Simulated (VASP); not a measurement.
# NbB2 (P6/mmm) in VASP: relaxation of shape and atoms at fixed volume with PBEsol

Aim: the relaxation of shape and atoms at fixed volume of NbB2 with PBEsol.

Everything below comes from runs of VASP 6.6.1. Logs are shortened: lines on timing, memory, paths and dates and some standing lists are left out, and cuts for length are marked.

## (1) The cell of the first run

Symmetry: P6/mmm, No. 191, hexagonal system. Conventional cell: a = 3.189 Å, b = 3.189 Å, c = 3.410 Å, α = 90.00°, β = 90.00°, γ = 120.00°. Nb (site symmetry 6/mmm) has 12 B at 2.51 Å and 8 Nb at 3.19 to 3.41 Å within 3.5 Å. B (site symmetry -6m2) has 3 B at 1.84 Å within 2.4 Å.

## (2) Relaxation of shape and atoms at fixed volume, PBEsol (10.01 Å³/atom)

The input, INCAR:

```
SYSTEM = NbB2
PREC = Accurate
ENCUT = 600
EDIFF = 1E-6
ISMEAR = 0
SIGMA = 0.1
LREAL = .FALSE.
LASPH = .TRUE.
NELM = 60
ALGO = Normal
ISIF = 4
LWAVE = .FALSE.
LCHARG = .FALSE.
GGA = PS
IBRION = 2
NSW = 50
EDIFFG = -0.01
```

The input, KPOINTS:

```
regular mesh
0
G
  15 15 12
  0 0 0
```

The input, POSCAR:

```
NbB2
1.0
    3.1885401736      0.0000000000      0.0000000000
   -1.5942700868      2.7613567914      0.0000000000
    0.0000000000      0.0000000000      3.4099776139
Nb B
1 2
Direct
    0.0000000000      0.0000000000      0.0000000000
    0.3333333333      0.6666666667      0.5000000000
    0.6666666667      0.3333333333      0.5000000000
```

Potentials or basis: VASP PAW PBE potentials, release 64 (Nb_sv, B).

Command:

```
cat potpaw_PBE.64/Nb_sv/POTCAR potpaw_PBE.64/B/POTCAR > POTCAR
mpirun -np 1 vasp_std > vasp.out
```

OUTCAR:

```text
SYSTEM = NbB2
   PREC = Accurate
   ENCUT = 600
   EDIFF = 1E-6
   ISMEAR = 0
   LREAL = .FALSE.
   LASPH = .TRUE.
   NELM = 60
   ISIF = 4
   GGA = PS
   IBRION = 2
   NSW = 50
   EDIFFG = -0.01

 ion  position               nearest neighbor table
   1  0.000  0.000  0.000-   2 2.51   3 2.51   2 2.51   3 2.51   3 2.51   3 2.51   2 2.51   2 2.51
                             3 2.51   3 2.51   2 2.51   2 2.51
   2  0.333  0.667  0.500-   3 1.84   3 1.84   3 1.84   1 2.51   1 2.51   1 2.51   1 2.51   1 2.51
                             1 2.51
   3  0.667  0.333  0.500-   2 1.84   2 1.84   2 1.84   1 2.51   1 2.51   1 2.51   1 2.51   1 2.51
                             1 2.51

  LATTYP: Found a hexagonal cell.
 ALAT       =     3.1885401736
 C/A-ratio  =     1.0694479066

  Lattice vectors:

 A1 = (   3.1885401736,   0.0000000000,   0.0000000000)
 A2 = (  -1.5942700868,   2.7613567914,   0.0000000000)
 A3 = (   0.0000000000,   0.0000000000,   3.4099776139)

Analysis of symmetry for initial positions (statically):
=====================================================================
 Subroutine PRICEL returns:
 Original cell was already a primitive cell.

 Routine SETGRP: Setting up the symmetry group for a
 hexagonal supercell.

 Subroutine GETGRP returns: Found 24 space group operations
 (whereof 24 operations were pure point group operations)
 out of a pool of 24 trial point group operations.

The static configuration has the point symmetry D_6h.

Analysis of symmetry for dynamics (positions and initial velocities):
=====================================================================
 Subroutine PRICEL returns:
 Original cell was already a primitive cell.

 Routine SETGRP: Setting up the symmetry group for a
 hexagonal supercell.

 Subroutine GETGRP returns: Found 24 space group operations
 (whereof 24 operations were pure point group operations)
 out of a pool of 24 trial point group operations.

The dynamic configuration has the point symmetry D_6h.

 Subroutine INISYM returns: Found 24 space group operations
 (whereof 24 operations are pure point group operations),
 and found     1 'primitive' translations

----------------------------------------------------------------------------------------

                                     Primitive cell

  volume of cell :      30.0238

  direct lattice vectors                    reciprocal lattice vectors
     3.188540174  0.000000000  0.000000000     0.313623146  0.181070408  0.000000000
    -1.594270087  2.761356791  0.000000000     0.000000000  0.362140815  0.000000000
     0.000000000  0.000000000  3.409977614     0.000000000  0.000000000  0.293257057

  length of vectors
     3.188540174  3.188540174  3.409977614     0.362140815  0.362140815  0.293257057

  position of ions in fractional coordinates (direct lattice)
     0.000000000  0.000000000  0.000000000
     0.333333333  0.666666667  0.500000000
     0.666666667  0.333333333  0.500000000

  ion indices of the primitive-cell ions
   primitive index   ion index
                 1           1
                 2           2
                 3           3

----------------------------------------------------------------------------------------

 KPOINTS: regular mesh

Automatic generation of k-mesh.
 Grid dimensions read from file:
 generate k-points for:   15   15   12

 Generating k-lattice:
[... 71 lines left out ...]
   TEBEG  =    0.0;   TEEND  =   0.0 temperature during run
   PSTRESS=    0.0 pullay stress
   NELECT =      19.0000    total number of electrons
   NUPDOWN=      -1.0000    fix difference up-down
   EMIN   =  10.00;   EMAX   =-10.00  energy-range for DOS
   EFERMI =   0.00;   METHOD = LEGACY
   ISMEAR =     0;   SIGMA  =   0.10  broadening in eV -4-tet -1-fermi 0-gaus
   EFERMI_NEDOS =   21; number of points for ismear=-14 and -15
   IALGO  =     38    algorithm
   IMIX   =      4    mixing-type and parameters
     AMIX     =   0.40;   BMIX     =  1.00
     AMIX_MAG =   1.60;   BMIX_MAG =  1.00
  volume/ion in A,a.u.               =      10.01        67.54
  Fermi-wavevector in a.u.,A,eV,Ry     =   1.405521  2.656050 26.878169  1.975490
  Thomas-Fermi vector in A             =   2.527974
   LORBIT       =      0    0 simple, 1 ext, 2 COOP (PROOUT), +10 PAW based schemes
   GGA     = PS    functional components
   LHFCALC =     F    Hartree Fock is set to
   AEXX    =    0.0000 exact exchange contribution
   IVDW    =     0    specifies the selected vdW correction
   LEPSILON=     F    determine dielectric tensor
   LRPA    =     F    only Hartree local field effects (RPA)
 conjugate gradient relaxation of ions
 non-spin polarized calculation
 Gauss-broadening in eV      SIGMA  =   0.10
  energy-cutoff  :      600.00
  volume of cell :       30.02
 maximum number of plane-waves:      1012
 NGX is ok and might be reduce to    28
   NGX = 13   NGY = 13   NGZ = 13

--------------------------------------- Ionic step        1  -------------------------------------------

 number of electron      18.9999999 magnetization

 Free energy of the ion-electron system (eV)
  ---------------------------------------------------
  ext. energy  EPLUGINS =         0.00000000
  ---------------------------------------------------
  free energy    TOTEN  =       -27.19042898 eV

  energy without entropy =      -27.18530533  energy(sigma->0) =      -27.18786715

------------------------ aborting loop because EDIFF is reached ----------------------------------------

  FORCE on cell =-STRESS in cart. coord.  units (eV):
  Direction    XX          YY          ZZ          XY          YZ          ZX
  --------------------------------------------------------------------------------------
  -------------------------------------------------------------------------------------
  Total       -4.5141056     -4.5141056     -4.3670940      0.0000000     -0.0000000      0.0000000
  in kB     -240.8886571   -240.8886571   -233.0435994      0.0000000     -0.0000000      0.0000000
  external PRESSURE =    -238.2736379 kB  Pullay stress =       0.0000000 kB

 VOLUME and BASIS-vectors are now :
 -----------------------------------------------------------------------------
  energy-cutoff  :      600.00
  volume of cell :       30.02
      direct lattice vectors                 reciprocal lattice vectors
     3.188540174  0.000000000  0.000000000     0.313623146  0.181070408  0.000000000
    -1.594270087  2.761356791  0.000000000     0.000000000  0.362140815  0.000000000
     0.000000000  0.000000000  3.409977614     0.000000000  0.000000000  0.293257057

 POSITION                                       TOTAL-FORCE (eV/Angst)
 -----------------------------------------------------------------------------------
      0.00000      0.00000      0.00000         0.000000      0.000000     -0.000000
     -0.00000      1.84090      1.70499         0.000000      0.000000     -0.000000
      1.59427      0.92045      1.70499        -0.000000     -0.000000      0.000000
 -----------------------------------------------------------------------------------
    total drift:                               -0.000000      0.000000      0.000000

  FREE ENERGIE OF THE ION-ELECTRON SYSTEM (eV)
  ---------------------------------------------------
  free  energy   TOTEN  =       -27.1904289796 eV

  energy  without entropy=      -27.1853053269  energy(sigma->0) =      -27.18786715

--------------------------------------- Ionic step        2  -------------------------------------------

 number of electron      18.9999999 magnetization

 Free energy of the ion-electron system (eV)
  ---------------------------------------------------
  ext. energy  EPLUGINS =         0.00000000
  ---------------------------------------------------
  free energy    TOTEN  =       -27.19058030 eV

  energy without entropy =      -27.18548742  energy(sigma->0) =      -27.18803386

 E-fermi :  11.3463     XC(G=0): -12.7729

 val. band max:       11.3447037306   @ k =   0.0000   0.0000   0.1667
 cond. band min:      11.3597738209   @ k =   0.3333   0.0667   0.1667
 fundamental gap:      0.0150700903
 Fermi energy:        11.3463165279

 k-point     1 :       0.0000    0.0000    0.0000
  band No.  band energies     occupation
      1     -44.4119      2.00000
      2     -20.5861      2.00000
      3     -20.2156      2.00000
      4     -20.2156      2.00000
      5      -2.3853      2.00000
      6       7.3870      2.00000
      7       7.3870      2.00000
      8       7.4203      2.00000
      9       8.2915      2.00000
     10      12.4147      0.00000
     11      12.4147      0.00000
     12      14.1623      0.00000
     13      14.1623      0.00000
[... 354 lines left out ...]
  band No.  band energies     occupation
      1     -44.3447      2.00000
      2     -20.7104      2.00000
      3     -20.4846      2.00000
      4     -20.4714      2.00000
      5       1.9405      2.00000
      6       2.0230      2.00000
      7       4.7175      2.00000
      8       7.0347      2.00000
      9       9.2019      2.00000
     10       9.7652      2.00000
     11      12.2794      0.00000
     12      13.2971      0.00000
     13      16.1770      0.00000

 [... further k-points ...]

------------------------ aborting loop because EDIFF is reached ----------------------------------------

  FORCE on cell =-STRESS in cart. coord.  units (eV):
  Direction    XX          YY          ZZ          XY          YZ          ZX
  --------------------------------------------------------------------------------------
  -------------------------------------------------------------------------------------
  Total       -4.4813088     -4.4813088     -4.4395405     -0.0000000      0.0000000      0.0000000
  in kB     -239.1385030   -239.1385030   -236.9096014     -0.0000000      0.0000000      0.0000000
  external PRESSURE =    -238.3955358 kB  Pullay stress =       0.0000000 kB

 VOLUME and BASIS-vectors are now :
 -----------------------------------------------------------------------------
  energy-cutoff  :      600.00
  volume of cell :       30.02
      direct lattice vectors                 reciprocal lattice vectors
     3.186029501  0.000000000  0.000000000     0.313870289  0.181213096  0.000000000
    -1.593014750  2.759182485  0.000000000    -0.000000000  0.362426192  0.000000000
     0.000000000 -0.000000000  3.415354031    -0.000000000 -0.000000000  0.292795415

 POSITION                                       TOTAL-FORCE (eV/Angst)
 -----------------------------------------------------------------------------------
      0.00000     -0.00000      3.41535        -0.000000     -0.000000      0.000000
     -0.00000      1.83945      1.70768         0.000000     -0.000000      0.000000
      1.59301      0.91973      1.70768         0.000000      0.000000     -0.000000
 -----------------------------------------------------------------------------------
    total drift:                               -0.000000      0.000000      0.000000

  FREE ENERGIE OF THE ION-ELECTRON SYSTEM (eV)
  ---------------------------------------------------
  free  energy   TOTEN  =       -27.1905802957 eV

  energy  without entropy=      -27.1854874245  energy(sigma->0) =      -27.18803386

 reached required accuracy - stopping structural energy minimisation
```

Run time: 46 s. Hardware: 1 thread of Intel Xeon 6975P-C (Granite Rapids), shared host; peak memory 0.23 GiB.

Results:

```
Free energy               : -27.1906 eV
Energy gained by relaxing : 0.1 meV/atom
Ionic steps               : 2
Pressure after relaxing   : -23.8 GPa
Band gap on the k mesh    : zero (an odd number of electrons rules out a gap without spin polarisation)
```

Stress tensor (GPa, compression positive):
```
-23.91   0.00   0.00
  0.00 -23.91   0.00
  0.00   0.00 -23.69
```

The path:
```tsv
step	energy change (eV)	largest force (eV/Å)	pressure (GPa)	volume (Å³)
1	0.0000	0.0000	-23.83	30.02
2	-0.0002	0.0000	-23.84	30.02
```

Final structure:
```cif
data_structure
_symmetry_space_group_name_H-M 'P 1'
_symmetry_Int_Tables_number 1
_cell_length_a 3.1860
_cell_length_b 3.1860
_cell_length_c 3.4154
_cell_angle_alpha 90.000
_cell_angle_beta 90.000
_cell_angle_gamma 120.000
_cell_volume 30.02
loop_
_atom_site_label
_atom_site_type_symbol
_atom_site_fract_x
_atom_site_fract_y
_atom_site_fract_z
_atom_site_occupancy
Nb1 Nb 0.00000 0.00000 0.00000 1
B1 B 0.33333 0.66667 0.50000 1
B2 B 0.66667 0.33333 0.50000 1
```

Caveat: the PAW data sets were made with another functional, which shifts forces and pressure a little.
